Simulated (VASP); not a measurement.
# Si2Mo (P6_222) in VASP: further runs

The runs below take Si2Mo through single point, relaxation of cell and atoms, with LDA, PBEsol, RPBE+D3(BJ).

All numbers are computed with VASP 6.6.1; they aren't measurements. Logs are shortened: lines on timing, memory, paths and dates and some standing lists are left out, and cuts for length are marked.

**1. The cell of the first run**

The structure is hexagonal, space group P6_222 (No. 180). Conventional cell: a = 4.551 Å, b = 4.551 Å, c = 6.528 Å, α = 90.00°, β = 90.00°, γ = 120.00°. Mo (site symmetry 222) has 10 Si at 2.55 to 2.65 Å and 4 Mo at 3.15 Å within 3.4 Å. Within 3.3 Å of Si (site symmetry 2) lie 9 Si at 2.53 to 3.17 Å and 5 Mo at 2.55 to 2.65 Å.

**2. Single point, LDA**

INCAR reads:

```
ALGO = Normal
EDIFF = 1E-6
ENCUT = 520
ISIF = 2
ISMEAR = -1
LASPH = True
LCHARG = True
LELF = True
LREAL = False
LVHAR = True
LWAVE = False
NBANDS = 43
NELM = 100
PREC = Accurate
SIGMA = 0.05
```

KPOINTS reads:

```
k-points
0
Gamma
  5 5 3
```

POSCAR reads:

```
Si2Mo
1.0
    4.5513413905      0.0000000000      0.0000000000
   -2.2756706953      3.9415772654      0.0000000000
    0.0000000000      0.0000000000      6.5284365141
Mo Si
3 6
Direct
    0.5000000000      0.5000000000      0.8333333333
    0.0000000000      0.5000000000      0.1666666667
    0.5000000000      0.0000000000      0.5000000000
    0.1642638827      0.3285277654      0.5000000000
    0.6714722346      0.8357361173      0.1666666667
    0.8357361173      0.1642638827      0.8333333333
    0.8357361173      0.6714722346      0.5000000000
    0.3285277654      0.1642638827      0.1666666667
    0.1642638827      0.8357361173      0.8333333333
```

Potentials or basis: VASP PAW LDA potentials, release 64 (Mo_sv, Si).

Launch:

```bash
$ cat potpaw_LDA.64/Mo_sv/POTCAR potpaw_LDA.64/Si/POTCAR > POTCAR
$ mpirun -np 1 vasp_std > vasp.out
```

OUTCAR:

```text
EDIFF = 1E-6
   ENCUT = 520
   ISIF = 2
   ISMEAR = -1
   LASPH = True
   LREAL = False
   NELM = 100
   PREC = Accurate

 ion  position               nearest neighbor table
   1  0.500  0.500  0.833-   4 2.55   7 2.55   5 2.55   8 2.55   6 2.62   9 2.62   9 2.62   6 2.62
                             6 2.65   9 2.65   3 3.15   3 3.15   2 3.15   2 3.15
   2  0.000  0.500  0.167-   4 2.55   7 2.55   6 2.55   9 2.55   8 2.62   5 2.62   5 2.62   8 2.62
                             5 2.65   8 2.65   3 3.15   3 3.15   1 3.15   1 3.15
   3  0.500  0.000  0.500-   6 2.55   9 2.55   8 2.55   5 2.55   4 2.62   7 2.62   7 2.62   4 2.62
                             4 2.65   7 2.65   2 3.15   2 3.15   1 3.15   1 3.15
   4  0.164  0.329  0.500-   6 2.53   8 2.53   1 2.55   2 2.55   7 2.59   3 2.62   3 2.62   3 2.65
                             7 2.65   7 2.65   5 3.13   9 3.13
   5  0.671  0.836  0.167-   7 2.53   6 2.53   3 2.55   1 2.55   8 2.59   2 2.62   2 2.62   2 2.65
                             8 2.65   8 2.65   4 3.13   9 3.13
   6  0.836  0.164  0.833-   4 2.53   5 2.53   3 2.55   2 2.55   9 2.59   1 2.62   1 2.62   1 2.65
                             9 2.65   9 2.65   7 3.13   8 3.13
   7  0.836  0.671  0.500-   9 2.53   5 2.53   1 2.55   2 2.55   4 2.59   3 2.62   3 2.62   3 2.65
                             4 2.65   4 2.65   8 3.13   6 3.13
   8  0.329  0.164  0.167-   4 2.53   9 2.53   3 2.55   1 2.55   5 2.59   2 2.62   2 2.62   2 2.65
                             5 2.65   5 2.65   7 3.13   6 3.13
   9  0.164  0.836  0.833-   7 2.53   8 2.53   3 2.55   2 2.55   6 2.59   1 2.62   1 2.62   1 2.65
                             6 2.65   6 2.65   4 3.13   5 3.13

  LATTYP: Found a hexagonal cell.
 ALAT       =     4.5513413905
 C/A-ratio  =     1.4343983353

  Lattice vectors:

 A1 = (   4.5513413905,   0.0000000000,   0.0000000000)
 A2 = (  -2.2756706953,   3.9415772654,   0.0000000000)
 A3 = (   0.0000000000,   0.0000000000,   6.5284365141)

Analysis of symmetry for initial positions (statically):
=====================================================================
 Subroutine PRICEL returns:
 Original cell was already a primitive cell.

 Routine SETGRP: Setting up the symmetry group for a
 hexagonal supercell.

 Subroutine GETGRP returns: Found 12 space group operations
 (whereof  4 operations were pure point group operations)
 out of a pool of 24 trial point group operations.

The static configuration has the point symmetry D_2 .
 The point group associated with its full space group is D_6 .

Analysis of symmetry for dynamics (positions and initial velocities):
[... 119 lines left out ...]
   POTIM  = 0.5000    time-step for ionic-motion
   TEBEG  =    0.0;   TEEND  =   0.0 temperature during run
   PSTRESS=    0.0 pullay stress
   NELECT =      66.0000    total number of electrons
   NUPDOWN=      -1.0000    fix difference up-down
   EMIN   =  10.00;   EMAX   =-10.00  energy-range for DOS
   EFERMI =   0.00;   METHOD = LEGACY
   ISMEAR =    -1;   SIGMA  =   0.05  broadening in eV -4-tet -1-fermi 0-gaus
   EFERMI_NEDOS =   21; number of points for ismear=-14 and -15
   IALGO  =     38    algorithm
   IMIX   =      4    mixing-type and parameters
     AMIX     =   0.40;   BMIX     =  1.00
     AMIX_MAG =   1.60;   BMIX_MAG =  1.00
  volume/ion in A,a.u.               =      13.01        87.82
  Fermi-wavevector in a.u.,A,eV,Ry     =   1.352228  2.555340 24.878533  1.828521
  Thomas-Fermi vector in A             =   2.479584
   LORBIT       =      0    0 simple, 1 ext, 2 COOP (PROOUT), +10 PAW based schemes
   GGA     = CA    functional components
   LHFCALC =     F    Hartree Fock is set to
   AEXX    =    0.0000 exact exchange contribution
   IVDW    =     0    specifies the selected vdW correction
   LEPSILON=     F    determine dielectric tensor
   LRPA    =     F    only Hartree local field effects (RPA)
 non-spin polarized calculation
  energy-cutoff  :      520.00
  volume of cell :      117.12
 maximum number of plane-waves:      3192
 NGX is ok and might be reduce to    36
   NGX = 17   NGY = 17   NGZ = 25

 number of electron      65.9999994 magnetization

 Free energy of the ion-electron system (eV)
  ---------------------------------------------------
  ext. energy  EPLUGINS =         0.00000000
  ---------------------------------------------------
  free energy    TOTEN  =       -77.22141679 eV

  energy without entropy =      -77.22116824  energy(sigma->0) =      -77.22129252

 E-fermi :  13.1386     XC(G=0): -12.6929

 val. band max:       12.8394614923   @ k =   0.0000   0.0000   0.3333
 cond. band min:      13.4537143932   @ k =   0.4000   0.0000   0.0000
 fundamental gap:      0.6142529009
 Fermi energy:        13.1386343757

 k-point     1 :       0.0000    0.0000    0.0000
  band No.  band energies     occupation
      1     -47.5777      2.00000
      2     -47.5428      2.00000
      3     -47.5428      2.00000
      4     -22.0341      2.00000
      5     -22.0301      2.00000
      6     -22.0301      2.00000
[... 449 lines left out ...]
     42      16.2303      0.00000
     43      16.7986      0.00000

------------------------ aborting loop because EDIFF is reached ----------------------------------------

  FORCE on cell =-STRESS in cart. coord.  units (eV):
  Direction    XX          YY          ZZ          XY          YZ          ZX
  --------------------------------------------------------------------------------------
  -------------------------------------------------------------------------------------
  Total        0.4651797      0.4651797      0.4960460     -0.0000000      0.0000000      0.0000000
  in kB        6.3637436      6.3637436      6.7860002     -0.0000000      0.0000000      0.0000000
  external PRESSURE =       6.5044958 kB  Pullay stress =       0.0000000 kB

 VOLUME and BASIS-vectors are now :
 -----------------------------------------------------------------------------
  energy-cutoff  :      520.00
  volume of cell :      117.12
      direct lattice vectors                 reciprocal lattice vectors
     4.551341391  0.000000000  0.000000000     0.219715445  0.126852771  0.000000000
    -2.275670695  3.941577265  0.000000000     0.000000000  0.253705543  0.000000000
     0.000000000  0.000000000  6.528436514     0.000000000  0.000000000  0.153176032

 POSITION                                       TOTAL-FORCE (eV/Angst)
 -----------------------------------------------------------------------------------
      1.13784      1.97079      5.44036         0.000000     -0.000000      0.000000
     -1.13784      1.97079      1.08807        -0.000000     -0.000000     -0.000000
      2.27567      0.00000      3.26422         0.000000     -0.000000      0.000000
     -0.00000      1.29492      3.26422         0.000000     -0.006145      0.000000
      1.15424      3.29412      1.08807         0.005322      0.003073      0.000000
      3.42991      0.64746      5.44036         0.005322     -0.003073     -0.000000
      2.27567      2.64666      3.26422        -0.000000      0.006145      0.000000
      1.12143      0.64746      1.08807        -0.005322     -0.003073      0.000000
     -1.15424      3.29412      5.44036        -0.005322      0.003073     -0.000000
 -----------------------------------------------------------------------------------
    total drift:                               -0.000000     -0.000000      0.000001

  FREE ENERGIE OF THE ION-ELECTRON SYSTEM (eV)
  ---------------------------------------------------
  free  energy   TOTEN  =       -77.2214167943 eV

  energy  without entropy=      -77.2211682441  energy(sigma->0) =      -77.22129252
```

stdout:

```text
POSCAR found type information on POSCAR MoSi
 POSCAR found :  2 types and       9 ions
 scaLAPACK will be used
 LDA part: xc-table for (Slater(with rela. corr.)+CA(PZ))
 , standard interpolation
 POSCAR, INCAR and KPOINTS ok, starting setup
 FFT: planning ... GRIDC
 FFT: planning ... GRID_SOFT
 FFT: planning ... GRID
 WAVECAR not read
 entering main loop
```

Run time: 23 s. Hardware: 1 thread of Intel Xeon 6975P-C (Granite Rapids), shared host; peak memory 0.21 GiB.

Results:

| Quantity | Value |
| --- | --- |
| Free energy | -77.2214 eV |
| Pressure | 0.7 GPa |
| Largest force | 0.006 eV/Å |
| Band gap on the k mesh | 0.61 eV, indirect (least direct gap 0.91 eV) |

Forces in eV/Å, atoms in the order of the input:
```
Mo   0.000  0.000  0.000
Mo   0.000  0.000  0.000
Mo   0.000  0.000  0.000
Si   0.000 -0.006  0.000
Si   0.005  0.003  0.000
Si   0.005 -0.003  0.000
Si   0.000  0.006  0.000
Si  -0.005 -0.003  0.000
Si  -0.005  0.003  0.000
```

Levels at points of the mesh, in eV from the valence-band top:
```csv
k point,band 30,band 31,band 32,band 33,band 34,band 35,band 36,band 37
"(0.00, 0.00, 0.00)",-2.69,-2.39,-1.74,-0.49,2.39,2.78,2.78,2.92
```

A k mesh can miss the band edges. LDA gaps usually lie below the measured ones, often by a third to a half.

(Part 1 of 2 ends here.)
